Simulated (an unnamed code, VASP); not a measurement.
# Zn24Sb8HN24 (H transfer from N to N) in two plane-wave programs, part 3 of 3

One calculation is typed for both programs; each brings its own data sets. How far apart do they land? Of the first pair: The structure shown is the start of the unnamed-code relaxation below; VASP solves that cell, so the two are compared at the walk's first step.

VASP 6.6.1 and the unnamed code.

So far. Step 3 (VASP: single point, PBEsol, start cell, pair 1): The run ends at a pressure of 2.99 GPa, with forces up to 11 eV/Å. Step 6 (VASP: single point, PBEsol, relaxed atoms in a fixed …): The run ends at a pressure of 1.64 GPa, with forces up to 0.14 eV/Å.

## (8) the unnamed code: relaxation, PBEsol

Level of this step: the unnamed code beside VASP: Kohn-Sham DFT, plane waves, PBEsol (unnamed code).

The two programs are compared at the cell with which this relaxation starts, whose forces are those of its first step.

The structure compared here is the start of the unnamed-code relaxation; VASP solves that cell, so the two are compared at the walk's first step.

File input.yaml:

```yaml
crystal:
  lattice:
    - [6.75971426, -6.53433939, 0.00612541]
    - [6.75971426, 6.53433939, 0.00612541]
    - [-6.39637934, 0.0, 9.04065438]
  atoms:
    - { symbol: Zn, position: [0.18045682, 0.17699116, 0.43983003] }
    - { symbol: Zn, position: [0.34319894, 0.12155238, 0.24001245] }
    - { symbol: Zn, position: [0.12155238, 0.34319894, 0.24001245] }
    - { symbol: Sb, position: [0.46963901, 0.46963901, 0.50000293] }
    - { symbol: "N", position: [0.02895348, 0.2939855, 0.35331128] }
    - { symbol: "N", position: [0.29249107, 0.0239624, 0.34707579] }
    - { symbol: "N", position: [0.15126316, 0.15126316, 0.09434241] }
    - { symbol: Zn, position: [0.17962447, 0.17904639, 0.94096179] }
    - { symbol: Zn, position: [0.34145526, 0.12069687, 0.73954236] }
    - { symbol: Zn, position: [0.12313362, 0.34407738, 0.74137406] }
    - { symbol: Sb, position: [0.47134336, 0.46926984, 0.9996039] }
    - { symbol: "N", position: [0.02941717, 0.2938898, 0.84984937] }
    - { symbol: "N", position: [0.29568689, 0.0293961, 0.85151529] }
    - { symbol: "N", position: [0.15259924, 0.15377676, 0.59448776] }
    - { symbol: Zn, position: [0.17196597, 0.68071559, 0.44229554] }
    - { symbol: Zn, position: [0.34319894, 0.62155238, 0.24001245] }
    - { symbol: Zn, position: [0.11967417, 0.84010324, 0.24151831] }
    - { symbol: Sb, position: [0.47242404, 0.97146387, 0.50074334] }
    - { symbol: "N", position: [0.02519644, 0.79598156, 0.35185603] }
    - { symbol: "N", position: [0.29398648, 0.52893677, 0.34957044] }
    - { symbol: "N", position: [0.15280235, 0.6493824, 0.09841648] }
    - { symbol: Zn, position: [0.17916768, 0.67895253, 0.94548658] }
    - { symbol: Zn, position: [0.34156939, 0.6227624, 0.74143952] }
    - { symbol: Zn, position: [0.12256855, 0.8451364, 0.7461559] }
    - { symbol: Sb, position: [0.47559529, 0.97159333, 1.00143094] }
    - { symbol: "N", position: [0.02858724, 0.79265188, 0.85335892] }
    - { symbol: "N", position: [0.29346854, 0.53067617, 0.85278862] }
    - { symbol: "N", position: [0.14652991, 0.65565514, 0.5971853] }
    - { symbol: Zn, position: [0.67082527, 0.18182495, 0.4324495] }
    - { symbol: Zn, position: [0.84741152, 0.11413141, 0.23746494] }
    - { symbol: Zn, position: [0.62155238, 0.34319894, 0.24001245] }
    - { symbol: Sb, position: [0.96842231, 0.46990054, 0.50289809] }
    - { symbol: "N", position: [0.52893677, 0.29398648, 0.34957044] }
    - { symbol: "N", position: [0.79150417, 0.02821288, 0.34812944] }
    - { symbol: "N", position: [0.66549057, 0.13950928, 0.08168105] }
    - { symbol: Zn, position: [0.67959553, 0.17633819, 0.92845778] }
    - { symbol: Zn, position: [0.84594931, 0.11816285, 0.73070168] }
    - { symbol: Zn, position: [0.62413164, 0.3394451, 0.73782524] }
    - { symbol: Sb, position: [0.96945822, 0.46674145, 1.00116746] }
    - { symbol: "N", position: [0.52635674, 0.29317134, 0.84505214] }
    - { symbol: "N", position: [0.79646666, 0.02641862, 0.8408815] }
    - { symbol: "N", position: [0.65321681, 0.153145, 0.58835083] }
    - { symbol: Zn, position: [0.67849326, 0.67849326, 0.44043488] }
    - { symbol: Zn, position: [0.84011387, 0.62510579, 0.24320368] }
    - { symbol: Zn, position: [0.6205443, 0.84147651, 0.24150018] }
    - { symbol: Sb, position: [0.96803068, 0.97478926, 0.50233471] }
    - { symbol: "N", position: [0.52854473, 0.79004455, 0.35160086] }
    - { symbol: "N", position: [0.79284782, 0.52906815, 0.35170546] }
    - { symbol: "N", position: [0.65224969, 0.65263346, 0.0945808] }
    - { symbol: Zn, position: [0.6790026, 0.67889821, 0.94082668] }
    - { symbol: Zn, position: [0.84302156, 0.62081148, 0.74257472] }
    - { symbol: Zn, position: [0.62306742, 0.84804465, 0.7432022] }
    - { symbol: Sb, position: [0.96663208, 0.97162438, 0.99867777] }
    - { symbol: "N", position: [0.53061268, 0.79551119, 0.85096013] }
    - { symbol: "N", position: [0.79391269, 0.52700646, 0.85145909] }
    - { symbol: "N", position: [0.65126316, 0.65126316, 0.59434241] }
    - { symbol: H, position: [0.372911, 0.450541, 0.350058] }
basis:
  ecutwfc: 420
  xc_grid: 2
hamiltonian:
  xc: pbesol
kpoints:
  mp_grid: { grid: [1, 1, 1], shift: [0.25, 0.25, 0.25] }
magnetization:
  spin_polarized: true
  initial_magnetization: 1
  spin_locking: { lock_magnetization: hard }
scf:
  occupations: { method: fixed }
  max_iter: 120
output:
  forces: true
relax:
  f_tol: 0.02
  max_steps: 70
  random_displacement: { amplitude: 0.01, seed: 5155 }
```

Run with:

```console
$ dft run input.yaml --threads 32 --pin off --max-ram 84787MiB --backend cuda --events-out ev --progress --plain --runs-dir out --max-vram 78GiB
```

Numbers of over 12 decimals in the logs are rounded to 6 here.

Log:

```text
[...]
Crystal: 57 atoms, lattice volume = 799.168 Å³
Basis set: ecut = 420 eV, 15649 PW (Γ), exchange–correlation on 128×128×150 points (8 copies of the dense FFT grid, shifted against one another)
Bands: 322, of which v1, the nominal top of the filled ones, is band 265 counted from 1 (264 counted from 0)
Symmetry: 1 space group operations
k-points: 1
[...]
Starting moments: Σ|m| = 1 μB on 57 of 57 sites
[...]
- { symbol: Sb, position: [0.974697, 0.968507, 0.505226] }
[...]
- { symbol: N, position: [0.653323, 0.649089, 0.095101] }
    - { symbol: Zn, position: [0.681279, 0.679545, 0.943227] }
    - { symbol: Zn, position: [0.842428, 0.621511, 0.741188] }
    - { symbol: Zn, position: [0.623436, 0.841567, 0.743442] }
    - { symbol: Sb, position: [0.969447, 0.964187, 0.998219] }
    - { symbol: N, position: [0.529717, 0.792452, 0.852106] }
    - { symbol: N, position: [0.796693, 0.530533, 0.853208] }
    - { symbol: N, position: [0.648913, 0.648891, 0.595663] }
    - { symbol: H, position: [0.335112, 0.505760, 0.286910] }
[key lines of the parts left out:]
SCF converged after 6 iterations
```

Wall time 13 s (1 × NVIDIA GB200 (shared by up to 2 runs) with 32 threads of Arm Neoverse V2, shared host); peak memory 1.3 GiB.

## (9) VASP: single point, PBEsol, start cell, pair 3

The same cell, functional and mesh now go to VASP, with its own data sets.

File INCAR:

```
SYSTEM = Zn24Sb8HN24
PREC = Accurate
ENCUT = 520
EDIFF = 1E-06
NELM = 200
ISMEAR = 0
SIGMA = 0.01
LREAL = Auto
ALGO = Normal
GGA = PS
NBANDS = 264
ISPIN = 2
MAGMOM = 0 0 0 0 0 0 0 0.01 0.01 0 0 0 0 0 0 0 0 0 0 0 0 0 0 0 0 0.01 0 0 0 0.01 0 0.01 0.01 0.01 0 0.01 0.01 0 0.02 0.01 0.01 0.01 0.01 0 0.01 0.01 0 0.02 0.02 0.01 0.02 0.01 0 0.01 0.01 0 0
LORBIT = 11
LWAVE = .FALSE.
LCHARG = .FALSE.
ISIF = 2
ISYM = 0
NUPDOWN = 1
LASPH = .TRUE.
GGA_COMPAT = .FALSE.
NCORE = 2
```

File POSCAR:

```
Zn24Sb8HN24
1.0
    6.7597142595     -6.5343393903      0.0061254106
    6.7597142595      6.5343393903      0.0061254106
   -6.3963793386      0.0000000000      9.0406543823
Zn Sb N H
24 8 24 1
Direct
    0.1796360740      0.1772294038      0.4402085163
    0.3435799364      0.1213216616      0.2392411208
    0.1223872869      0.3426329635      0.2404449355
    0.1791762320      0.1793978305      0.9416960572
    0.3423465389      0.1214132641      0.7397057777
    0.1235450092      0.3438202220      0.7422370010
    0.1718732030      0.6796452672      0.4415034500
    0.3423041945      0.6207499396      0.2397251135
    0.1206644935      0.8408958312      0.2420391219
    0.1783873201      0.6785638192      0.9444251999
    0.3408251730      0.6225085828      0.7403924431
    0.1221882770      0.8454560349      0.7469369468
    0.6709447094      0.1823615781      0.4334853411
    0.8466478644      0.1136883847      0.2376862841
    0.6208195646      0.3439452102      0.2402489165
    0.6807017333      0.1768062661      0.9292518059
    0.8466273955      0.1181757930      0.7316815691
    0.6236546656      0.3395093390      0.7384991111
    0.6778154652      0.6785938148      0.4409538588
    0.8389671455      0.6246375987      0.2425526657
    0.6216062939      0.8421087676      0.2419031911
    0.6790527475      0.6794448300      0.9418374251
    0.8432049542      0.6217629823      0.7435126027
    0.6240312003      0.8481764294      0.7441132953
    0.4697274524      0.4708074392      0.5005741450
    0.4710593001      0.4701768849      0.0002975625
    0.4726253008      0.9726378965      0.5013528864
    0.4765132008      0.9724565252      0.0018981019
    0.9689699993      0.4702406243      0.5024332368
    0.9701042387      0.4665789696      0.0020654858
    0.9677273240      0.9756154971      0.5019682244
    0.9669427935      0.9724672999      0.9997051026
    0.0296105319      0.2934711759      0.3539382059
    0.2927187840      0.0230482183      0.3463399512
    0.1504574675      0.1503183563      0.0935095612
    0.0303908252      0.2944669463      0.8499919130
    0.2955799309      0.0301785037      0.8524062828
    0.1519892669      0.1543019720      0.5950619958
    0.0249128252      0.7964045857      0.3511072274
    0.2941607313      0.5297164482      0.3505857297
    0.1527378949      0.6504717599      0.0990786699
    0.0279298199      0.7923639427      0.8537647871
    0.2926772727      0.5302157456      0.8517252310
    0.1460626050      0.6563166339      0.5978556274
    0.5297004605      0.2949921130      0.3503225857
    0.7914247965      0.0293460763      0.3483351214
    0.6665854645      0.1399594669      0.0819473403
    0.5266661567      0.2939258735      0.8461086127
    0.7954471680      0.0256533603      0.8402206412
    0.6539439933      0.1523621494      0.5884754376
    0.5288164365      0.7912125102      0.3519648187
    0.7938366656      0.5298777713      0.3523500148
    0.6514005421      0.6527803296      0.0949229249
    0.5303275162      0.7944103709      0.8507979745
    0.7935148573      0.5261470492      0.8504263302
    0.6521242659      0.6515257356      0.5941243168
    0.3723375579      0.4494757305      0.3492288194
```

File KPOINTS:

```
Points of the shifted mesh
1
Reciprocal
 0.2500000000  0.2500000000  0.2500000000 1
```

Potentials, in the order of the species: Zn, Sb, N and H (PBE family, release 64).

Run with:

```console
$ mpirun -np 8 vasp_std
```

Log:

```text
[... set-up lines as in an earlier step ...]
 entering main loop
       N       E                     dE             d eps       ncg     rms          rms(c)
DAV:   1     0.523014693697E+04    0.52301E+04   -0.18966E+05  1056   0.217E+03
DAV:   2     0.932857341323E+03   -0.42973E+04   -0.41394E+04  1056   0.580E+02
DAV:   3    -0.153667672589E+03   -0.10865E+04   -0.10150E+04  1104   0.239E+02
DAV:   4    -0.322491690913E+03   -0.16882E+03   -0.16476E+03  1192   0.933E+01
[...]
DAV:  18    -0.276103512072E+03    0.11473E-05   -0.52105E-06  1112   0.180E-02    0.114E-02
DAV:  19    -0.276103510282E+03    0.17908E-05   -0.10165E-05  1104   0.133E-02    0.309E-03
DAV:  20    -0.276103510389E+03   -0.10699E-06   -0.30044E-06   696   0.539E-03
   1 F= -.27610351E+03 E0= -.27610351E+03  d E =-.607870E-12  mag=     1.0000
```

From OUTCAR (step 9):

```text
  Total        8.9124954     12.5591141     22.0058061      1.9169714     -9.1002954     -2.4779349
  in kB       17.8678240     25.1785870     44.1173714      3.8431556    -18.2443266     -4.9677788
  external PRESSURE =      29.0545942 kB  Pullay stress =       0.0000000 kB

 POSITION                                       TOTAL-FORCE (eV/Angst)
 -----------------------------------------------------------------------------------
     -0.40343     -0.01573      3.98196         0.057640     -0.187621     -0.036665
      1.61232     -1.45231      2.16574        -0.451303     -0.064336     -0.148737
      1.60543      1.43916      2.17663        -1.389323      0.353357     -0.494365
     -3.59959      0.00145      8.51574         0.083368     -0.041376     -0.154264
     -1.59655     -1.44365      6.69026        -0.108845      0.001784      0.036997
     -1.58837      1.43935      6.71317         0.065138      0.057234     -0.058235
      2.93200      3.31796      3.99670        -0.293965      0.582609      0.495479
      4.97660      1.81946      2.17317         0.981846      0.287785     -0.369550
      4.95170      4.70624      2.19408         0.042329      0.063185     -0.030022
     -0.24816      3.26832      8.54347        -0.031097     -0.002567      0.010265
      1.77603      1.84062      6.69953         0.101970      0.054707      0.172418
      1.76331      4.72608      6.75873         0.058069      0.097930      0.147506
      2.99537     -3.19257      3.92422        -0.011004     -1.432978      0.358925
      4.97127     -4.78941      2.15472         0.214845      0.181790     -0.052430
[...]
-----------------------------------------------------------------------------------
    total drift:                               -0.023637      0.000385     -0.000110

  FREE ENERGIE OF THE ION-ELECTRON SYSTEM (eV)
  ---------------------------------------------------
  free  energy   TOTEN  =      -276.1035103885 eV

  energy  without entropy=     -276.1035103885  energy(sigma->0) =     -276.10351039

 magnetization (x)
# of ion       s       p       d       tot
------------------------------------------
    1        0.004   0.001   0.001   0.006
    2        0.003   0.000   0.003   0.006
    3        0.005   0.001   0.003   0.009
    4        0.000   0.001   0.003   0.004
    5        0.000   0.005   0.001   0.006
    6        0.001   0.005   0.000   0.006
    7        0.014   0.006   0.002   0.022
    8        0.005   0.002   0.003   0.009
    9        0.003   0.001   0.002   0.006
   10        0.000   0.003   0.002   0.006
   11        0.001   0.009  -0.000   0.010
   12        0.000   0.006   0.000   0.006
   13        0.012   0.005   0.001   0.018
[...]
--------------------------------------------------
tot          0.193   0.278   0.050   0.520

[... 2 parts as in an earlier step ...]

[... 1 further part left out ...]
[key lines of the parts left out:]
E-fermi :   3.4562
```

The run ends at a pressure of 2.91 GPa, with forces up to 13 eV/Å.

## (10) Comparison

What differs besides the data sets and the points named for the pairs above, as far as they apply: the data sets hold 529 valence electrons in the unnamed code (on its default PAW (the set named soft_2) files) and 449 in VASP. Total energies have different zeros and are not compared.

Forces on 8 of the 57 atoms, those with the largest forces and the largest differences (eV/Å; atoms numbered as in POSCAR):

| atom | unnamed code x, y, z | VASP x, y, z |
| --- | --- | --- |
| Zn3 | -1.371, 0.321, -0.472 | -1.389, 0.353, -0.494 |
| Zn13 | -0.025, -1.401, 0.338 | -0.011, -1.433, 0.359 |
| Sb25 | -1.309, -4.467, 10.992 | -1.507, -4.678, 11.652 |
| Sb32 | -0.349, -0.106, -0.251 | -0.465, -0.091, -0.188 |
| N40 | 0.182, 2.078, -1.080 | 0.217, 2.136, -1.170 |
| N45 | 0.185, 1.088, -0.890 | 0.212, 1.075, -0.969 |
| N47 | -0.324, 1.154, 1.059 | -0.279, 1.167, 1.076 |
| H57 | 1.234, 1.591, -8.536 | 1.283, 1.774, -8.999 |

The forces differ by 75 meV/Å r.m.s., which is 6.0 % of the r.m.s. force of 1.255 eV/Å (both taken over all components). Moments aren't recorded for both runs of this pair, so they may hold unlike magnetic states.

## (11) Summary of results

| Quantity | Value |
| --- | --- |
| r.m.s. force difference (single point, PBEsol, start cell, pair 1) | 5.9 % of the r.m.s. force |
| difference in moment on Sb25 (single point, PBEsol, relaxed atoms in a fixed cell, pair 2) | -0.15 μB |
| r.m.s. force difference (single point, PBEsol, relaxed atoms in a fixed cell, pair 2) | 32 meV/Å |
| r.m.s. force difference (single point, PBEsol, start cell, pair 3) | 6.0 % of the r.m.s. force |

In words: The r.m.s. force difference is 32 meV/Å (single point, PBEsol, relaxed atoms in a fixed cell, pair 2), beyond the 12 meV/Å picked in this series as the mark of a large difference. The data sets hold unlike numbers of valence electrons (529 in the unnamed code and 449 in VASP), so part of the differences may come from the potentials. What causes the difference of the single point, PBEsol, start cell, pair 1 pair stays open here. The runs of the single point, PBEsol, relaxed atoms in a fixed cell, pair 2 pair ended with unlike moments, so it says little about numerical agreement. By the marks of this series, far apart in the single point, PBEsol, relaxed atoms in a fixed cell, pair 2 pair: the r.m.s. force difference, 32 meV/Å. What causes the difference of the single point, PBEsol, relaxed atoms in a fixed cell, pair 2 pair stays open here. What causes the difference of the single point, PBEsol, start cell, pair 3 pair stays open here. 1 further pair of this series is not shown here. How closely two codes agree says nothing of how well the functional describes the real material.

[Lines on the potential files, build, host, timing and source positions are cut from VASP's logs without a mark.]

[Logs are printed without paths, hosts, clocks, repeated set-up lines and the standing remarks that a program may print on its own settings, such as how far it seeks lower states.]

[Hosts, paths, dates, database ids (printed as entryN), source tags and the programs' standing remarks are cut or masked in the printed files.]

[VASP runs that did not converge can be left out without a line of their own.]
